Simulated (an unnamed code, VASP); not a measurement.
**MgCdSeS in two plane-wave programs**

One calculation is typed for both programs; each brings its own data sets and cutoff. How far apart do they land? The cell is invented: As first built, before any earlier steps moved the atoms: it takes the ZnCdSeS structure with some of its atoms replaced by other elements, volume scaled by an estimate. It may not be a known or stable phase. The cell comes out of the VASP series on this material, whose earlier steps may have relaxed, scaled or displaced it; both programs get it as it stands.

Program: the unnamed code. Level of theory: plane waves, with VASP 6.6.1 beside it; zone-centre phonons at PBE with D3(BJ). Results are calculated unless marked as measured.

### 1. The starting structure

The structure is trigonal, space group P3m1 (No. 156). Conventional cell: a = 4.148 Å, b = 4.148 Å, c = 6.786 Å, α = 90.00°, β = 90.00°, γ = 120.00°. Nearest to Cd lie 1 S at 2.54 Å and 3 Se at 2.61 Å. Nearest to Se lie 1 Mg at 2.57 Å and 3 Cd at 2.61 Å. S has 3 Mg at 2.48 Å and 1 Cd at 2.54 Å nearest. Mg has 3 S at 2.48 Å and 1 Se at 2.57 Å nearest. As first built, before any earlier steps moved the atoms: sites of the ZnCdSeS structure (space group 156) filled with other elements, volume scaled by an estimate. Farther neighbours and most contacts between anions are not listed.

### 2. The unnamed code: zone-centre phonons, PBE with D3(BJ)

The unnamed code runs on its default PAW (the set named soft_2) files.

Second derivatives magnify differences that forces hide, and they need a tight electronic threshold.

Contents of input.yaml:

```yaml
crystal:
  lattice:
    - [4.1477180915, -3.5e-09, 0.0]
    - [-2.0738595516, 3.5920294095, 0.0]
    - [0.0, 0.0, 6.7863525304]
  atoms:
    - { symbol: Cd, position: [0.0, 0.0, 0.5157483855] }
    - { symbol: Se, position: [0.33333333, 0.66666667, 0.3624382654] }
    - { symbol: S, position: [0.0, 0.0, 0.8895062893] }
    - { symbol: Mg, position: [0.33333333, 0.66666667, 0.9843070599] }
hamiltonian:
  xc: pbe
  pseudopotentials: { kind: paw }
  dispersion: d3bj
kpoints:
  mp_grid: { grid: [6, 6, 4] }
scf:
  occupations: { method: fermi_dirac, width: 0.05 }
phonons:
  method: dfpt
  qpoints: [[0, 0, 0]]
```

Launch:

```
$ dft run input.yaml --threads 4 --pin off --max-ram 9216MiB --backend cpu --events-out ev --progress --plain --runs-dir out
```

Numbers of over 12 decimals in the logs are rounded to 6 here.

What it wrote:

```text
Warning: the atoms were moved onto the symmetric positions of the space group found under crystal.symmetry.tolerance 1.0e-5 (fractional; no operation is sought that the atoms, as they stand in a round, miss by more than twice it, and no atom is moved by as much as it), and the run uses the moved positions. Before a round's move an operation carried an atom to 2.07e-8 Å from where it should land, the largest such dist [...]
Engine: dft, x86_64-unknown-linux-gnu
Pseudopotentials: kind: paw
Pseudopotential: Cd, paw, valence charge 20, recommended cutoff 420 eV (normal), Cd.paw
Pseudopotential: Se, paw, valence charge 16, recommended cutoff 420 eV (normal), Se.paw
Pseudopotential: S, paw, valence charge 6, recommended cutoff 420 eV (normal), S.paw
Pseudopotential: Mg, paw, valence charge 10, recommended cutoff 420 eV (normal), Mg.paw
Functional definition: PBE
  parameter kappa = 0.804
  parameter beta = 0.066725
  exchange = pbe_x(kappa = kappa, mu = beta*pi^2/3)
  correlation = pbe_c(beta = beta)
Crystal: 4 atoms, lattice volume = 101.108 Å³
Basis set: ecut = 420 eV, 1973 PW (Γ), exchange–correlation on 60×60×96 points (8 copies of the dense FFT grid, shifted against one another)
Bands: 32, of which v1, the nominal top of the filled ones, is band 26 counted from 1 (25 counted from 0)
Symmetry: 6 space group operations
k-points: 47 of 144 (irreducible under 2 space group operations, time reversal used)
Non-local potential: Cd, projectors of the file, l = 0: 3, l = 1: 2, l = 2: 2, l = 3: 1
Non-local potential: Se, projectors of the file, l = 0: 2, l = 1: 2, l = 2: 3, l = 3: 1
Non-local potential: S, projectors of the file, l = 0: 2, l = 1: 2, l = 2: 2
Non-local potential: Mg, projectors of the file, l = 0: 3, l = 1: 2, l = 2: 1
PAW form: soft (Blöchl's): semilocal exchange-correlation on the pseudo side does not see the compensation charge
PAW one-centre angular grid: Cd, 590 points (default); XC on 64 Gauss nodes
PAW one-centre angular grid: Se, 590 points (default); XC on 64 Gauss nodes
PAW one-centre angular grid: S, 110 points (default); XC on 64 Gauss nodes
PAW one-centre angular grid: Mg, 110 points (default); XC on 64 Gauss nodes
Initial density: superposition of atomic densities (neutral atoms: chi_scale 0, normalization atom), corrected by the library's trained network
Initial wavefunctions: pseudopotential atomic-orbital guess
Functional: x = pbe(κ = 0.804, μ = 0.219515), c = pbe(β = 0.066725)
SCF iter   1: F=—  HF=-16554.509561 eV  |F-HF|=—  |Δ(HF+E_count)|=         —  Δρ=8.11e-4  dr2=1.94e-3  ethr=1.77e-3  ⟨swp⟩=6.3  Hψ=6135  notcnv=0
preconditioner: auto → Resta (q_TF=auto, 2.442 Å⁻¹)  ε∞=3.8  [insulator: Δε(μ)=1.427 eV  Ē_g=11.179 eV  σ=0.050 eV  W_gap=1.00  n_scr=22 (ndim 8)  ℏωp=18.8 eV  f_vac=0.121  D(μ)=0.00/eV (n_scr^D=0)  ε∞_Penn≈3.8]
SCF iter   2: F=—  HF=-16554.510273 eV  |F-HF|=—  |Δ(HF+E_count)|=   7.12e-4  Δρ=4.46e-4  dr2=5.36e-4  ethr=3.73e-6  ⟨swp⟩=2.1  Hψ=2527  notcnv=0
SCF iter   3: F=—  HF=-16554.510224 eV  |F-HF|=—  |Δ(HF+E_count)|=   4.95e-5  Δρ=2.04e-4  dr2=6.66e-5  ethr=1.03e-6  ⟨swp⟩=2.3  Hψ=2156  notcnv=0
SCF iter   4: F=—  HF=-16554.510224 eV  |F-HF|=—  |Δ(HF+E_count)|=   2.12e-7  Δρ=8.10e-5  dr2=1.32e-5  ethr=1.28e-7  ⟨swp⟩=2.0  Hψ=2309  notcnv=0
SCF iter   5: F=—  HF=-16554.510213 eV  |F-HF|=—  |Δ(HF+E_count)|=   1.06e-5  Δρ=2.78e-5  dr2=1.58e-6  ethr=2.55e-8  ⟨swp⟩=2.0  Hψ=2415  notcnv=0
SCF iter   6: F=—  HF=-16554.510225 eV  |F-HF|=—  |Δ(HF+E_count)|=   1.15e-5  Δρ=1.02e-5  dr2=1.56e-7  ethr=3.05e-9  ⟨swp⟩=2.0  Hψ=2415  notcnv=0
SCF iter   7: F=—  HF=-16554.510225 eV  |F-HF|=—  |Δ(HF+E_count)|=   1.84e-7  Δρ=5.05e-6  dr2=2.79e-8  ethr=3.00e-10  ⟨swp⟩=2.0  Hψ=2415  notcnv=0
SCF iter   8: F=—  HF=-16554.510225 eV  |F-HF|=—  |Δ(HF+E_count)|=   3.86e-8  Δρ=1.52e-6  dr2=3.58e-9  ethr=5.36e-11  ⟨swp⟩=2.0  Hψ=2437  notcnv=0
SCF iter   9: F=—  HF=-16554.510225 eV  |F-HF|=—  |Δ(HF+E_count)|=   4.40e-9  Δρ=4.64e-7  dr2=2.65e-10  ethr=6.88e-12  ⟨swp⟩=2.0  Hψ=2415  notcnv=0
SCF iter  10: F=—  HF=-16554.510225 eV  |F-HF|=—  |Δ(HF+E_count)|=  4.69e-10  Δρ=1.29e-7  dr2=2.13e-11  ethr=1.00e-12  ⟨swp⟩=2.0  Hψ=2168  notcnv=0
SCF iter  11: F=-16554.510225 eV  HF=-16554.510225 eV  |F-HF|=0.00e0  |Δ(HF+E_count)|=  4.37e-11  Δρ=4.33e-8  dr2=2.17e-12  ethr=1.00e-12  ⟨swp⟩=9.3  Hψ=7423  notcnv=0
SCF 1 converged in 11 iterations: F = -16554.510225 eV  dr2 = 2.17e-12
  greatest PAW one-centre occupation: 1.000 electrons in one spin orbital (limit 2), on the Cd atom at site 0 (counted from 0), in its partial waves of l = 0
DFPT response loops at Γ: preconditioner auto → Resta (q_TF=auto, 2.442 Å⁻¹)  ε∞=6.4 (no band partly filled); β = 1.00, the filter's whole step (`scf.mixing.beta` (0.50) is not read by the response loops at its default; to damp them type it under 1.00, their step now; it binds the ground state too); Broyden in place of MSR1
SCF converged after 11 iterations
Free energy (F): -16554.510225 eV
Harris-Foulkes:  -16554.510225 eV  (|F-HF|=0.00e0)
Internal energy: -16554.510225 eV  (E = F + TS)
E sigma→0 (E₀):  -16554.510225 eV
Entropy (-TS):   -0.000000 eV (-0.000 meV/atom)
Fermi energy:    6.887712 eV
--- Per-component energies (eV) ---
  E_band       = -1276.863236
  E_kinetic    = 808.183916
  E_local      = -9019.552443  (includes V_loc(G=0)·N_el)
  E_nonlocal   = -439.039838
  E_hartree    = 4086.776228
  E_xc         = -408.347620
  E_vxc        = -446.331151  (∫ρ·V_xc dr)
  E_paw        = -6887.161018  (= ΣΔE_a)
  E_vpaw       = -353.675611  (= ΣTr[D̂ρ^β])
  E_aug_tail   = -0.000576  (compensation charges beyond the density's cutoff)
  E_ewald      = -4694.186549
  E_disp       = -1.182325  (pairwise vdW)
  E_smearing   = -0.000000  (= −TS)
  E_closure    = -0.000000  (closes the sum)
  Σ components = -16554.510225   (vs F -16554.510225, Δ=0.00e0)
--- Band table (eV; the first three rows and the last of 47) ---
  k-point 0: bands = [... 22 lower, 4.4784, 5.5542, 6.1207, 6.1207, 7.5815, 9.2983, 12.3532, 12.3532, ... 2 higher]
  k-point 1: bands = [... 22 lower, 4.5062, 4.7180, 6.0812, 6.0812, 8.3728, 9.3980, 12.1052, 12.3579, ... 2 higher]
  k-point 2: bands = [... 22 lower, 4.5354, 4.5354, 6.0404, 6.0404, 9.0470, 9.5194, 11.7238, 12.4213, ... 2 higher]
  k-point 46: bands = [... 22 lower, 3.5181, 3.8888, 4.6717, 4.8011, 9.7563, 10.6464, 11.1173, 11.9444, ... 2 higher]
--- Phonons (Γ-DFPT): 8 representative perturbations + reference, on 47 of 144 k-points (Σ response iterations 25) ---
  k mesh reduced under 2 symmetry operations, with k and −k counted as one. Each operation leaves every solved perturbation unchanged. A smaller set is not used because it would not reduce the number of displacements times k-points to solve
  ASR residual: 8.585e-5 → 0.000e0 eV/Å²; symmetrization residual: 2.945e-5 eV/Å²
  pairwise dispersion correction: d3bj (s6 = 1.0, s8 = 0.7875, a1 = 0.4289, a2_bohr = 4.4407), with the weights of each atom's references fixed at the reference crystal's, and the forces and stress that the weights' published response gives there kept as a pressure on the atom's counted neighbours (hamiltonian.dispersion)
  ASR residual per site (eV/Å²): 2.06e-5 1.95e-5 8.59e-5 3.75e-5
  Γ frequencies (cm⁻¹): 0.00 0.00 0.00 51.69 51.69 159.94 176.88 176.88 259.72 273.45 318.99 318.99
  non-analytic LO–TO correction: not included (Born effective charges unavailable; polar crystals: no LO–TO splitting at Γ)
--- Phonons (arbitrary-q DFPT): 1 explicit q-point ---
  q = [0, 0, 0] (of the zone-centre solve; hermiticity 7.67e-6, symmetrization 2.21e-6): -0.00 -0.00 0.00 51.69 51.69 159.94 176.88 176.88 259.72 273.45 318.99 318.99
  sum rule: each row above includes the acoustic sum rule's correction from the zone centre's row sums; it moved no ω² by more than (0.85 cm⁻¹)²
```

Run time: 16 s. Hardware: 4 threads of Intel Xeon 6975P-C (Granite Rapids), shared host; peak memory 0.84 GiB; 57 s of CPU time.

Reading the cycles: dr2 is the Hartree energy of the density residual (eV), the measure of convergence; HF is the Harris–Foulkes estimate of the energy, which meets the free energy F at convergence.

[end of part 1 of 2]

[Lines on the potential files, build, host, timing and source positions are cut from VASP's logs without a mark.]

[Logs are printed without paths, hosts, clocks, repeated set-up lines and the standing remarks that a program may print on its own settings, such as how far it seeks lower states.]

[Hosts, paths, dates, database ids (printed as entryN), source tags and the programs' standing remarks are cut or masked in the printed files.]
